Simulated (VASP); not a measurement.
# AlAg3 in VASP: notebook

The runs below take AlAg3 through single point, with PBEsol.

All numbers are computed with VASP 6.6.1; they aren't measurements. Logs are shortened: lines on timing, memory, paths and dates and some standing lists are left out, and cuts for length are marked.

### Step 1. The cell of the first run

The structure is orthorhombic, space group Cmmm (No. 65). Conventional cell: a = 3.354 Å, b = 4.645 Å, c = 8.982 Å, α = 90.00°, β = 90.00°, γ = 90.00°. Within 3.6 Å of Ag (site symmetry mm2) lie 4 Al at 2.70 to 3.15 Å and 10 Ag at 2.86 to 3.35 Å. Within 3.8 Å of Ag (site symmetry mmm) lie 14 Ag at 2.86 to 3.35 Å. Within 3.6 Å of Al (site symmetry mmm) lie 8 Ag at 2.70 to 3.15 Å and 6 Al at 2.86 to 3.35 Å.

### Step 2. Single point, PBEsol

Input file INCAR:

```
SYSTEM = AlAg3
  PREC = Accurate
  ENCUT = 520
  EDIFF = 1E-6
  ISMEAR = -1
  SIGMA = 0.05
  LREAL = .FALSE.
  LASPH = .TRUE.
  NELM = 100
  ALGO = Normal
  ISIF = 2
  LWAVE = .FALSE.
  LCHARG = .FALSE.
  GGA = PS
  NBANDS = 26
```

Input file KPOINTS:

```
regular mesh
0
G
  10 10 3
  0 0 0
```

Input file POSCAR:

```
AlAg3
1.0
    1.6767780000     -2.3227070000      0.0000000000
    1.6767780000      2.3227070000      0.0000000000
    0.0000000000      0.0000000000      8.9823260000
Ag Al
3 1
Direct
    0.5000000000      0.5000000000      0.2362610000
    0.0000000000      0.0000000000      0.5000000000
    0.5000000000      0.5000000000      0.7637390000
    0.0000000000      0.0000000000      0.0000000000
```

Potentials or basis: VASP PAW PBE potentials, release 64 (Ag, Al).

The run is started by

```sh
$ cat potpaw_PBE.64/Ag/POTCAR potpaw_PBE.64/Al/POTCAR > POTCAR
$ mpirun -np 1 vasp_std > vasp.out
```

OUTCAR:

```text
SYSTEM = AlAg3
   PREC = Accurate
   ENCUT = 520
   EDIFF = 1E-6
   ISMEAR = -1
   LREAL = .FALSE.
   LASPH = .TRUE.
   NELM = 100
   ISIF = 2
   GGA = PS

 ion  position               nearest neighbor table
   1  0.500  0.500  0.236-   4 2.70   4 2.70   2 2.90   2 2.90   4 3.15   4 3.15   2 3.32   2 3.32

   2  0.000  0.000  0.500-   1 2.90   3 2.90   1 2.90   3 2.90   1 3.32   3 3.32   1 3.32   3 3.32

   3  0.500  0.500  0.764-   4 2.70   4 2.70   2 2.90   2 2.90   4 3.15   4 3.15   2 3.32   2 3.32

   4  0.000  0.000  0.000-   1 2.70   3 2.70   1 2.70   3 2.70   1 3.15   3 3.15   1 3.15   3 3.15

  LATTYP: Found a base centered orthorhombic cell.
 ALAT       =     3.3535560000
 B/A-ratio  =     1.3852203452
 C/A-ratio  =     2.6784481905

  Lattice vectors:

 A1 = (   1.6767780000,  -2.3227070000,   0.0000000000)
 A2 = (   1.6767780000,   2.3227070000,   0.0000000000)
 A3 = (   0.0000000000,   0.0000000000,   8.9823260000)

Analysis of symmetry for initial positions (statically):
=====================================================================
 Subroutine PRICEL returns:
 Original cell was already a primitive cell.

 Routine SETGRP: Setting up the symmetry group for a
 base centered orthorhombic supercell.

 Subroutine GETGRP returns: Found  8 space group operations
 (whereof  8 operations were pure point group operations)
 out of a pool of  8 trial point group operations.

The static configuration has the point symmetry D_2h.

Analysis of symmetry for dynamics (positions and initial velocities):
=====================================================================
 Subroutine PRICEL returns:
 Original cell was already a primitive cell.

 Routine SETGRP: Setting up the symmetry group for a
 base centered orthorhombic supercell.

 Subroutine GETGRP returns: Found  8 space group operations
 (whereof  8 operations were pure point group operations)
 out of a pool of  8 trial point group operations.

The dynamic configuration has the point symmetry D_2h.

 Subroutine INISYM returns: Found  8 space group operations
 (whereof  8 operations are pure point group operations),
 and found     1 'primitive' translations

----------------------------------------------------------------------------------------

                                     Primitive cell

  volume of cell :      69.9663

  direct lattice vectors                    reciprocal lattice vectors
     1.676778000 -2.322707000  0.000000000     0.298190935 -0.215266067  0.000000000
     1.676778000  2.322707000  0.000000000     0.298190935  0.215266067  0.000000000
     0.000000000  0.000000000  8.982326000     0.000000000  0.000000000  0.111329738

  length of vectors
     2.864708060  2.864708060  8.982326000     0.367773454  0.367773454  0.111329738

  position of ions in fractional coordinates (direct lattice)
     0.500000000  0.500000000  0.236261000
     0.000000000  0.000000000  0.500000000
     0.500000000  0.500000000  0.763739000
     0.000000000  0.000000000  0.000000000

  ion indices of the primitive-cell ions
   primitive index   ion index
                 1           1
                 2           2
                 3           3
                 4           4

----------------------------------------------------------------------------------------

 KPOINTS: regular mesh

Automatic generation of k-mesh.
 Grid dimensions read from file:
 generate k-points for:   10   10    3

 Generating k-lattice:

  Cartesian coordinates                     Fractional coordinates (reciprocal lattice)
     0.029819094 -0.021526607  0.000000000     0.100000000 -0.000000000  0.000000000
     0.029819094  0.021526607  0.000000000    -0.000000000  0.100000000  0.000000000
     0.000000000  0.000000000  0.037109913     0.000000000  0.000000000  0.333333333

  Length of vectors
     0.036777345  0.036777345  0.037109913

  Shift w.r.t. Gamma in fractional coordinates (k-lattice)
     0.000000000  0.000000000  0.000000000

 Subroutine IBZKPT returns following result:
 ===========================================

 Found     62 irreducible k-points:

 Following reciprocal coordinates:
            Coordinates               Weight
  0.000000  0.000000  0.000000      1.000000
  0.100000 -0.000000  0.000000      4.000000
  0.200000 -0.000000  0.000000      4.000000
  0.300000 -0.000000  0.000000      4.000000
  0.400000  0.000000  0.000000      4.000000
  0.500000 -0.000000  0.000000      2.000000
[... 16 lines left out ...]
  0.300000  0.300000  0.000000      2.000000
  0.400000  0.300000  0.000000      4.000000
 [... further k-points ...]
   k-points           NKPTS =     62   k-points in BZ     NKDIM =     62   number of bands    NBANDS=     26
   number of dos      NEDOS =    301   number of ions     NIONS =      4
   total plane-waves  NPLWV =  40320
   dimension x,y,z NGX =    24 NGY =   24 NGZ =   70
   dimension x,y,z NGXF=    48 NGYF=   48 NGZF=  140
   ions per type =               3   1
   NGX,Y,Z   is equivalent  to a cutoff of  13.93, 13.93, 12.96 a.u.
   NGXF,Y,Z  is equivalent  to a cutoff of  27.86, 27.86, 25.91 a.u.
 SYSTEM =  AlAg3
   PREC   = accura    normal or accurate (medium, high low for compatibility)
   ISTART =      0    job   : 0-new  1-cont  2-samecut
   ICHARG =      2    charge: 1-file 2-atom 10-const
   ISPIN  =      1    spin polarized calculation?
   LNONCOLLINEAR =      F non collinear calculations
   LSORBIT =      F    spin-orbit coupling
   LASPH  =      T    aspherical Exc in radial PAW
   ENCUT  =  520.0 eV  38.22 Ry    6.18 a.u.   5.33  5.33 16.70*2*pi/ulx,y,z
   NELM   =    100;   NELMIN=  2; NELMDL= -5     # of ELM steps
   EDIFF  = 0.1E-05   stopping-criterion for ELM
   LREAL  =      F    real-space projection
   EDIFFG = 0.1E-04   stopping-criterion for IOM
   NSW    =      0    number of steps for IOM
   IBRION =     -1    ionic relax: 0-MD 1-quasi-New 2-CG
   NFREE  =      0    steps in history (QN), initial steepest desc. (CG)
   ISIF   =      2    stress and relaxation
   ISYM   =      2    0-nonsym 1-usesym 2-fastsym
   POTIM  = 0.5000    time-step for ionic-motion
   TEBEG  =    0.0;   TEEND  =   0.0 temperature during run
   PSTRESS=    0.0 pullay stress
   NELECT =      36.0000    total number of electrons
   NUPDOWN=      -1.0000    fix difference up-down
   EMIN   =  10.00;   EMAX   =-10.00  energy-range for DOS
   EFERMI =   0.00;   METHOD = LEGACY
   ISMEAR =    -1;   SIGMA  =   0.05  broadening in eV -4-tet -1-fermi 0-gaus
   EFERMI_NEDOS =   21; number of points for ismear=-14 and -15
   IALGO  =     38    algorithm
   IMIX   =      4    mixing-type and parameters
     AMIX     =   0.40;   BMIX     =  1.00
     AMIX_MAG =   1.60;   BMIX_MAG =  1.00
  volume/ion in A,a.u.               =      17.49       118.04
  Fermi-wavevector in a.u.,A,eV,Ry     =   1.311836  2.479010 23.414436  1.720913
  Thomas-Fermi vector in A             =   2.442270
   LORBIT       =      0    0 simple, 1 ext, 2 COOP (PROOUT), +10 PAW based schemes
   GGA     = PS    functional components
   LHFCALC =     F    Hartree Fock is set to
   AEXX    =    0.0000 exact exchange contribution
   IVDW    =     0    specifies the selected vdW correction
   LEPSILON=     F    determine dielectric tensor
   LRPA    =     F    only Hartree local field effects (RPA)
 non-spin polarized calculation
  energy-cutoff  :      520.00
  volume of cell :       69.97
 maximum number of plane-waves:      1912
 NGX is ok and might be reduce to    24
   NGX = 11   NGY = 11   NGZ = 33

 number of electron      35.9999996 magnetization

 Free energy of the ion-electron system (eV)
  ---------------------------------------------------
  ext. energy  EPLUGINS =         0.00000000
  ---------------------------------------------------
  free energy    TOTEN  =       -13.94912768 eV

  energy without entropy =      -13.93598757  energy(sigma->0) =      -13.94255762

 E-fermi :   7.9988     XC(G=0): -11.7095

 val. band max:        7.9815116136   @ k =   0.5000   0.4000   0.0000
 cond. band min:       8.0026469529   @ k =   0.3000   0.2000   0.3333
 fundamental gap:      0.0211353393
 Fermi energy:         7.9987868603

 k-point     1 :       0.0000    0.0000    0.0000
  band No.  band energies     occupation
      1      -1.6365      2.00000
      2       1.1380      2.00000
      3       1.5653      2.00000
      4       1.7401      2.00000
      5       2.2074      2.00000
      6       2.2910      2.00000
[... 18 lines left out ...]
     25      18.9611      0.00000
     26      21.3630      0.00000

 k-point     2 :       0.1000   -0.0000    0.0000
  band No.  band energies     occupation
      1      -1.4440      2.00000
      2       1.3432      2.00000
      3       1.7129      2.00000
      4       1.8686      2.00000
      5       2.2645      2.00000
      6       2.3452      2.00000
[... 18 lines left out ...]
     25      19.4678      0.00000
     26      19.7872      0.00000

 k-point     3 :       0.2000   -0.0000    0.0000
  band No.  band energies     occupation
      1      -0.8887      2.00000
      2       1.7556      2.00000
      3       1.9325      2.00000
      4       2.0868      2.00000
      5       2.4951      2.00000
      6       2.5550      2.00000
[... 18 lines left out ...]
     25      18.3844      0.00000
     26      19.4560      0.00000

 k-point     4 :       0.3000   -0.0000    0.0000
  band No.  band energies     occupation
      1      -0.0525      2.00000
      2       1.8796      2.00000
      3       1.9147      2.00000
      4       2.1251      2.00000
      5       2.4028      2.00000
      6       2.6893      2.00000
[... 18 lines left out ...]
     25      18.4395      0.00000
     26      18.8433      0.00000
[... 496 lines left out ...]
      1      -0.6264      2.00000
      2       2.1189      2.00000
      3       2.2273      2.00000
      4       2.2771      2.00000
      5       2.9083      2.00000
      6       2.9292      2.00000
[... 18 lines left out ...]
     25      19.0377      0.00000
     26      19.2756      0.00000

 k-point    23 :       0.3000    0.3000    0.0000
  band No.  band energies     occupation
      1       1.5468      2.00000
      2       2.2955      2.00000
      3       2.4429      2.00000
      4       2.5626      2.00000
      5       2.6102      2.00000
      6       2.6254      2.00000
[... 18 lines left out ...]
     25      13.9493      0.00000
     26      14.0297      0.00000

 k-point    24 :       0.4000    0.3000    0.0000
  band No.  band energies     occupation
      1       1.8678      2.00000
      2       2.2140      2.00000
      3       2.2177      2.00000
      4       2.3347      2.00000
      5       2.4036      2.00000
      6       2.5278      2.00000
[... 18 lines left out ...]
     25      15.2448      0.00000
     26      15.5811      0.00000

 [... further k-points ...]

------------------------ aborting loop because EDIFF is reached ----------------------------------------

  FORCE on cell =-STRESS in cart. coord.  units (eV):
  Direction    XX          YY          ZZ          XY          YZ          ZX
  --------------------------------------------------------------------------------------
  -------------------------------------------------------------------------------------
  Total       -2.4825848     -2.1536030     -2.8782525     -0.0000000      0.0000000      0.0000000
  in kB      -56.8493979    -49.3159514    -65.9099014     -0.0000000      0.0000000      0.0000000
  external PRESSURE =     -57.3584169 kB  Pullay stress =       0.0000000 kB

 VOLUME and BASIS-vectors are now :
 -----------------------------------------------------------------------------
  energy-cutoff  :      520.00
  volume of cell :       69.97
      direct lattice vectors                 reciprocal lattice vectors
     1.676778000 -2.322707000  0.000000000     0.298190935 -0.215266067  0.000000000
     1.676778000  2.322707000  0.000000000     0.298190935  0.215266067  0.000000000
     0.000000000  0.000000000  8.982326000     0.000000000  0.000000000  0.111329738

 POSITION                                       TOTAL-FORCE (eV/Angst)
 -----------------------------------------------------------------------------------
      1.67678      0.00000      2.12217         0.000000      0.000000      0.135719
      0.00000      0.00000      4.49116        -0.000000      0.000000      0.000000
      1.67678      0.00000      6.86015        -0.000000      0.000000     -0.135719
      0.00000      0.00000      0.00000        -0.000000      0.000000      0.000000
 -----------------------------------------------------------------------------------
    total drift:                                0.000000     -0.000000     -0.000000

  FREE ENERGIE OF THE ION-ELECTRON SYSTEM (eV)
  ---------------------------------------------------
  free  energy   TOTEN  =       -13.9491276773 eV

  energy  without entropy=      -13.9359875703  energy(sigma->0) =      -13.94255762
```

Wall time 1.9 min (1 thread of Intel Xeon Platinum 8259CL at 2.50GHz (Skylake/Cascade Lake), shared host); peak memory 0.25 GiB.

Results:

```yaml
Free_energy: -13.9491 eV
Pressure: -5.7 GPa
Largest_force: 0.136 eV/Å
Band_gap_on_the_k_mesh: zero (bands 18 and 19 overlap by 3.84 eV)
```

Forces on the atoms (eV/Å):
```
Ag   0.000  0.000  0.136
Ag   0.000  0.000  0.000
Ag   0.000  0.000 -0.136
Al   0.000  0.000  0.000
```

Levels at points of the mesh, in eV from the Fermi level:
| k point | band 16 | band 17 | band 18 | band 19 | band 20 | band 21 |
| --- | --- | --- | --- | --- | --- | --- |
| (0.00, 0.00, 0.00) | -3.54 | -3.42 | -3.28 | -1.02 | 2.27 | 8.96 |
| (0.50, 0.00, 0.00) | -2.50 | -2.22 | -1.25 | -0.15 | 1.45 | 1.74 |
| (0.50, 0.50, 0.00) | -2.18 | -0.69 | 1.54 | 2.00 | 3.00 | 3.02 |

Caveat: the cell stands under tension; the PAW data sets were made with another functional, which shifts forces and pressure a little.

(Continued in part 2 of 2.)

The gap in the log of VASP goes by the Fermi energy; the results here count the filled bands.